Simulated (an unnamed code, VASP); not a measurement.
MgPd in VASP and in the unnamed code

```
Mg Pd
1.0
     3.18691    0.00000    0.00000
     0.00000    3.18691    0.00000
     0.00000    0.00000    3.18691
Mg Pd
1 1
Cartesian
  0.0000 0.0000 0.0000
  1.5935 1.5935 1.5935
```

Alike in both runs: functional PBE; k mesh 10 × 10 × 10; occupations fermi-dirac, width 0.05 eV; no spin polarisation.

The unnamed code relaxed the structure, and its values are those at the end. VASP's run is a single point on that final structure, the one shown.

|  | VASP | unnamed code |
| --- | --- | --- |
| version | VASP 6.6.1 | unnamed code |
| potentials or method | VASP PAW PBE potentials, release 64 (Mg, Pd), cutoff 520 eV | all-electron LAPW, scalar-relativistic |

|  | VASP | unnamed code | unnamed code less VASP |
| --- | --- | --- | --- |
| pressure (GPa) | -0.1 | 0.0 | +0.10 |

The unnamed code ran all-electron here, so the differences hold the error of VASP's frozen core and of both bases.

Time and hardware:

|  | VASP | unnamed code |
| --- | --- | --- |
| wall time | not given | 12 s |
| run on | 1 core | 1 thread |
| processor | Intel Xeon Platinum 8375C (Ice Lake) | Intel Xeon 6975P-C (Granite Rapids) |
| launch command | `mpirun -np 1 vasp_std > vasp.out` | `dft run input.yaml --threads 1 --pin off --max-ram 2048MiB --backend cpu --events-out ev --progress --plain --runs-dir out` |

Each time is that of a single run on a host shared with other jobs, which can slow it. The unnamed code's time covers its whole relaxation, of 4 steps. The unnamed code was a development build. These times show the scale of the cost.
